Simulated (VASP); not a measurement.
# A single sheet of ScHCl: what the settings do to the work function, part 2 of 5

Wanted: the error that each setting leaves in the work function or ionisation potential of a single sheet of ScHCl.

VASP 6.6.1, plane waves and PAW; the level of theory is named at each step.

So far, highest filled level below the vacuum (eV): step 2 (the base run) 4.14.

**3. Another mesh, mesh points along a 3, k-mesh 3×3×1**

Level of this step: LDA; plane waves and PAW (Cl, Sc_sv, H) (VASP).

The mesh decides how well the Fermi level or the band edge is found.

INCAR reads:

```
SYSTEM = ScHCl
PREC = Normal
ENCUT = 350
EDIFF = 1E-06
NELM = 120
ISMEAR = 0
SIGMA = 0.05
LREAL = .FALSE.
ALGO = Normal
GGA = CA
NBANDS = 25
LORBIT = 11
LWAVE = .FALSE.
LCHARG = .FALSE.
NCORE = 4
IDIPOL = 3
LDIPOL = .TRUE.
DIPOL = 0.5 0.5 0.5
LVHAR = .TRUE.
LVACPOTAV = .TRUE.
```

POSCAR reads:

```
ScHCl
1.0
    3.4952533660      0.0000000000      0.0000000000
   -1.7476266830      3.0269782080      0.0000000000
    0.0000000000      0.0000000000     20.7437988004
Cl Sc H
2 2 2
Direct
    0.3333333330      0.6666666670      0.6384461650
    0.3333333330      0.6666666670      0.3615538350
    0.6666666670      0.3333333330      0.5604788170
    0.0000000000      0.0000000000      0.4395211830
    0.0000000000      0.0000000000      0.5360099470
    0.6666666670      0.3333333330      0.4639900530
```

KPOINTS reads:

```
Automatic mesh
0
Gamma
3 3 1
0 0 0
```

Potentials, in the order of the species: Cl, Sc_sv and H (PBE family, release 64).

Launch:

```bash
$ mpirun -np 4 vasp_std
```

Output:

```text
[banner, memory and clock lines left out]
running    4 mpi-ranks, on    1 nodes
 distrk:  each k-point on    4 cores,    1 groups
 distr:  one band on    4 cores,    1 groups

 POSCAR found type information on POSCAR ClScH
 POSCAR found :  3 types and       6 ions
 [... a notice as in an earlier step ...]

 LDA part: xc-table for (Slater(with rela. corr.)+CA(PZ))
 , standard interpolation
 POSCAR, INCAR and KPOINTS ok, starting setup
 FFT: planning ... GRIDC
 FFT: planning ... GRID_SOFT
 FFT: planning ... GRID
 WAVECAR not read
 entering main loop
       N       E                     dE             d eps       ncg     rms          rms(c)
DAV:   1     0.466947028926E+03    0.46695E+03   -0.14805E+04   182   0.948E+02
DAV:   2     0.305870666797E+02   -0.43636E+03   -0.43050E+03   174   0.461E+02
DAV:   3    -0.335764318599E+02   -0.64163E+02   -0.63630E+02   268   0.153E+02
DAV:   4    -0.367671364521E+02   -0.31907E+01   -0.31814E+01   228   0.281E+01
DAV:   5    -0.368871549831E+02   -0.12002E+00   -0.11996E+00   244   0.631E+00    0.146E+01
DAV:   6    -0.337964617301E+02    0.30907E+01   -0.79647E+00   218   0.272E+01    0.532E+00
DAV:   7    -0.333671215435E+02    0.42934E+00   -0.17769E+00   228   0.940E+00    0.145E+00
DAV:   8    -0.333470758301E+02    0.20046E-01   -0.29632E-01   220   0.459E+00    0.682E-01
DAV:   9    -0.333443672810E+02    0.27085E-02   -0.29117E-02   212   0.147E+00    0.530E-01
DAV:  10    -0.333429740130E+02    0.13933E-02   -0.15621E-02   211   0.111E+00    0.295E-01
DAV:  11    -0.333419186481E+02    0.10554E-02   -0.76389E-03   212   0.790E-01    0.183E-01
DAV:  12    -0.333425973015E+02   -0.67865E-03   -0.13622E-03   236   0.220E-01    0.816E-02
DAV:  13    -0.333430271905E+02   -0.42989E-03   -0.44862E-04   203   0.219E-01    0.841E-02
DAV:  14    -0.333435865110E+02   -0.55932E-03   -0.70223E-04   188   0.143E-01    0.241E-02
DAV:  15    -0.333440308309E+02   -0.44432E-03   -0.13637E-04   180   0.611E-02    0.288E-02
DAV:  16    -0.333441136859E+02   -0.82855E-04   -0.48233E-05   172   0.318E-02    0.188E-02
DAV:  17    -0.333442122256E+02   -0.98540E-04   -0.10114E-05   139   0.198E-02    0.457E-03
DAV:  18    -0.333442247959E+02   -0.12570E-04   -0.52598E-06   169   0.147E-02    0.757E-03
DAV:  19    -0.333442441144E+02   -0.19318E-04   -0.18703E-06   136   0.142E-02    0.238E-03
DAV:  20    -0.333442523947E+02   -0.82803E-05   -0.10274E-06   118   0.114E-02    0.321E-03
DAV:  21    -0.333442589033E+02   -0.65086E-05   -0.50258E-07   115   0.732E-03    0.398E-03
DAV:  22    -0.333442710562E+02   -0.12153E-04   -0.11574E-06   131   0.104E-02    0.289E-03
DAV:  23    -0.333442734301E+02   -0.23739E-05   -0.26593E-07    91   0.776E-03    0.236E-03
DAV:  24    -0.333442739580E+02   -0.52795E-06   -0.95039E-08    75   0.414E-03
 [... a notice as in an earlier step ...]

   1 F= -.33344274E+02 E0= -.33338385E+02  d E =-.117781E-01
```

It took 6.2 s on 4 MPI ranks of AMD EPYC 7R43, shared host; peak memory 0.32 GiB.

Parts of OUTCAR (step 3):

```text
 Found      3 irreducible k-points:

   k-points           NKPTS =      3   k-points in BZ     NKDIM =      3   number of bands    NBANDS=     25

   NELECT =      38.0000    total number of electrons

 E-fermi :  -0.2800

 k-point     1 :       0.0000    0.0000    0.0000
  band No.  band energies     occupation
    ...
     14      -4.8859      2.00000
     15      -4.8859      2.00000
     16      -4.8449      2.00000
     17      -4.8449      2.00000
     18      -4.3300      2.00000
     19      -0.1075      0.00000
     20      -0.1075      0.00000
     21       0.0807      0.00000
     22       0.3091      0.00000
     23       0.3091      0.00000
    ...

 k-point     2 :       0.3333   -0.0000    0.0000
  band No.  band energies     occupation
    ...
     15      -5.3881      2.00000
     16      -5.2387      2.00000
     17      -5.2112      2.00000
     18      -5.1786      2.00000
     19      -1.6949      2.00000
     20      -0.2458      0.33333
     21       0.2098      0.00000
     22       1.1745      0.00000
     23       1.2462      0.00000
     24       1.4505      0.00000
    ...

  Total       -3.2911905     -3.2911905     -1.9538666     -0.0000000      0.0000000      0.0000000
  in kB      -24.0263251    -24.0263251    -14.2636029     -0.0000000      0.0000000      0.0000000
  external PRESSURE =     -20.7720844 kB  Pullay stress =       0.0000000 kB

 POSITION                                       TOTAL-FORCE (eV/Angst)
 -----------------------------------------------------------------------------------
     -0.00000      2.01799     13.24380        -0.000000      0.000000     -0.518148
     -0.00000      2.01799      7.50000         0.000000      0.000000      0.518148
      1.74763      1.00899     11.62646        -0.000000      0.000000      0.548966
      0.00000      0.00000      9.11734        -0.000000      0.000000     -0.548966
      0.00000      0.00000     11.11888        -0.000000      0.000000     -0.051088
      1.74763      1.00899      9.62492        -0.000000     -0.000000      0.051088
 -----------------------------------------------------------------------------------
    total drift:                                0.000000     -0.000000      0.000185

  FREE ENERGIE OF THE ION-ELECTRON SYSTEM (eV)
  ---------------------------------------------------
  free  energy   TOTEN  =       -33.3442739580 eV

  energy  without entropy=      -33.3324958373  energy(sigma->0) =      -33.33838490

 vacuum level on the upper side and lower side of the slab         3.738         3.738

 total charge
# of ion       s       p       d       tot
------------------------------------------
    1        1.582   3.492   0.000   5.073
    2        1.582   3.492   0.000   5.073
    3        2.169   6.161   1.138   9.468
    4        2.169   6.161   1.138   9.468
    5        0.555   0.008   0.000   0.564
    6        0.555   0.008   0.000   0.564
--------------------------------------------------
tot          8.613  19.322   2.276  30.210

[... 8 parts as in an earlier step ...]

[... 3 further parts left out ...]
```

This step gave:

```
electronic cycles                          : 24
free energy (TOTEN)                        : -33.34 eV
energy at zero smearing                    : -33.34 eV
Fermi energy                               : -0.28 eV
vacuum levels                              : 3.738, 3.738 eV
work functions of the upper and lower face : 4.018, 4.018 eV
highest filled level below the vacuum      : 4.018 eV
```

Force by atom:

| atom | x (eV/Å) | y (eV/Å) | z (eV/Å) | size |
| --- | --- | --- | --- | --- |
| Cl1 | 0.000 | 0.000 | -0.518 | 0.518 |
| Cl2 | 0.000 | 0.000 | 0.518 | 0.518 |
| Sc3 | 0.000 | 0.000 | 0.549 | 0.549 |
| Sc4 | 0.000 | 0.000 | -0.549 | 0.549 |
| H5 | 0.000 | 0.000 | -0.051 | 0.051 |
| H6 | 0.000 | 0.000 | 0.051 | 0.051 |

Against the base run its depth below the vacuum changes by -0.12 eV and the energy by +5.2 meV an atom.

**4. Another mesh, mesh points along a 6, k-mesh 6×6×1**

INCAR: that of step 3 with these lines changed.

```diff
@@ -14,3 +14,3 @@
 LCHARG = .FALSE.
-NCORE = 4
+KPAR = 4
 IDIPOL = 3
```

POSCAR is that of step 3.

KPOINTS reads:

```
Automatic mesh
0
Gamma
6 6 1
0 0 0
```

Launch:

```bash
$ mpirun -np 4 vasp_std
```

Output:

```text
[banner, memory and clock lines left out]
running    4 mpi-ranks, on    1 nodes
[...]
[... a notice as in an earlier step ...]

 LDA part: xc-table for (Slater(with rela. corr.)+CA(PZ))
 , standard interpolation
 POSCAR, INCAR and KPOINTS ok, starting setup
[...]
entering main loop
       N       E                     dE             d eps       ncg     rms          rms(c)
DAV:   1     0.440456511100E+03    0.44046E+03   -0.15271E+04   430   0.954E+02
DAV:   2     0.238215871091E+02   -0.41663E+03   -0.41056E+03   422   0.456E+02
DAV:   3    -0.342093263161E+02   -0.58031E+02   -0.55788E+02   603   0.141E+02
DAV:   4    -0.369187927110E+02   -0.27095E+01   -0.27007E+01   548   0.285E+01
[...]
DAV:  23    -0.333824168285E+02   -0.34060E-05   -0.27117E-07   275   0.445E-03    0.880E-04
DAV:  24    -0.333824179194E+02   -0.10909E-05   -0.11722E-07   248   0.424E-03    0.718E-04
DAV:  25    -0.333824180463E+02   -0.12683E-06   -0.47246E-08   208   0.297E-03
 [... a notice as in an earlier step ...]

   1 F= -.33382418E+02 E0= -.33381347E+02  d E =-.214253E-02
```

Run time: 13 s. Hardware: 4 MPI ranks; peak memory 0.52 GiB.

From OUTCAR (step 4):

```text
  Total       -3.0252915     -3.0252915     -2.6243282     -0.0000000      0.0000000      0.0000000
  in kB      -22.0852117    -22.0852117    -19.1581017     -0.0000000      0.0000000      0.0000000
  external PRESSURE =     -21.1095084 kB  Pullay stress =       0.0000000 kB

 POSITION                                       TOTAL-FORCE (eV/Angst)
 -----------------------------------------------------------------------------------
     -0.00000      2.01799     13.24380        -0.000000      0.000000     -0.495622
     -0.00000      2.01799      7.50000         0.000000     -0.000000      0.495622
      1.74763      1.00899     11.62646        -0.000000     -0.000000      0.211073
      0.00000      0.00000      9.11734         0.000000      0.000000     -0.211073
      0.00000      0.00000     11.11888         0.000000      0.000000     -0.019050
      1.74763      1.00899      9.62492        -0.000000      0.000000      0.019050
 -----------------------------------------------------------------------------------
    total drift:                                0.000000     -0.000000      0.000187

  FREE ENERGIE OF THE ION-ELECTRON SYSTEM (eV)
  ---------------------------------------------------
  free  energy   TOTEN  =       -33.3824180463 eV

  energy  without entropy=      -33.3802755140  energy(sigma->0) =      -33.38134678

[... 1 part as in an earlier step ...]

[... 2 further parts left out ...]
[key lines of the parts left out:]
E-fermi :  -0.4607
```

Against the base run its depth below the vacuum changes by +0.04 eV and the energy by -1.9 meV an atom.

**5. Another mesh, mesh points along a 12, k-mesh 12×12×1**

INCAR is that of step 4.

POSCAR is that of step 4.

KPOINTS reads:

```
Automatic mesh
0
Gamma
12 12 1
0 0 0
```

Launch:

```bash
$ mpirun -np 4 vasp_std
```

Output:

```text
[... set-up lines as in an earlier step ...]
 entering main loop
       N       E                     dE             d eps       ncg     rms          rms(c)
DAV:   1     0.453422747375E+03    0.45342E+03   -0.14821E+04  1150   0.947E+02
DAV:   2     0.252964598248E+02   -0.42813E+03   -0.42258E+03  1206   0.451E+02
DAV:   3    -0.343199998538E+02   -0.59616E+02   -0.57520E+02  1628   0.147E+02
DAV:   4    -0.368929720172E+02   -0.25730E+01   -0.25626E+01  1444   0.279E+01
[...]
DAV:  22    -0.333754969174E+02   -0.43479E-05   -0.98977E-07   878   0.758E-03    0.287E-03
DAV:  23    -0.333754983481E+02   -0.14307E-05   -0.20749E-07   682   0.646E-03    0.199E-03
DAV:  24    -0.333754991997E+02   -0.85153E-06   -0.32500E-07   639   0.477E-03
 [... a notice as in an earlier step ...]

   1 F= -.33375499E+02 E0= -.33374692E+02  d E =-.161453E-02
```

Wall time 29 s (4 MPI ranks); peak memory 0.61 GiB.

Parts of OUTCAR (step 5):

```text
  Total       -3.0974947     -3.0974947     -2.4929391      0.0000000      0.0000000     -0.0000000
  in kB      -22.6123087    -22.6123087    -18.1989359      0.0000000      0.0000000     -0.0000000
  external PRESSURE =     -21.1411844 kB  Pullay stress =       0.0000000 kB

 POSITION                                       TOTAL-FORCE (eV/Angst)
 -----------------------------------------------------------------------------------
     -0.00000      2.01799     13.24380        -0.000000     -0.000000     -0.503341
     -0.00000      2.01799      7.50000         0.000000      0.000000      0.503341
      1.74763      1.00899     11.62646         0.000000      0.000000      0.286188
      0.00000      0.00000      9.11734         0.000000     -0.000000     -0.286188
      0.00000      0.00000     11.11888        -0.000000     -0.000000     -0.030159
      1.74763      1.00899      9.62492         0.000000     -0.000000      0.030159
 -----------------------------------------------------------------------------------
    total drift:                                0.000000     -0.000000      0.000186

  FREE ENERGIE OF THE ION-ELECTRON SYSTEM (eV)
  ---------------------------------------------------
  free  energy   TOTEN  =       -33.3754991997 eV

  energy  without entropy=      -33.3738846732  energy(sigma->0) =      -33.37469194

[... 1 part as in an earlier step ...]

[... 2 further parts left out ...]
[key lines of the parts left out:]
E-fermi :  -0.3733
```

Against the base run its depth below the vacuum changes by -0.05 eV and the energy by -0.8 meV an atom.

**6. Comparing the runs**

Times are for 4 MPI ranks of AMD EPYC 7R43, shared host. The series side by side:

| no. | mesh points along a | highest filled level below the vacuum (eV) | energy at zero smearing (eV) | time | memory (GiB) |
| --- | --- | --- | --- | --- | --- |
| 1 | 3 | 4.018 | -33.34 | 6.2 s | 0.32 |
| 2 | 6 | 4.182 | -33.38 | 13 s | 0.52 |
| 3 | 12 | 4.096 | -33.37 | 29 s | 0.61 |

[end of part 2 of 5]

[Lines on the potential files, build, host, timing and source positions are cut from VASP's logs without a mark.]

[Logs are printed without paths, hosts, clocks, repeated set-up lines and the standing remarks that a program may print on its own settings, such as how far it seeks lower states.]

[Hosts, paths, dates, database ids (printed as entryN), source tags and the programs' standing remarks are cut or masked in the printed files.]

[Runs that stopped without an error message from VASP are left out.]

[In band tables of VASP the shares of atoms and orbitals are scaled to a sum of 1 inside the atoms' spheres.]
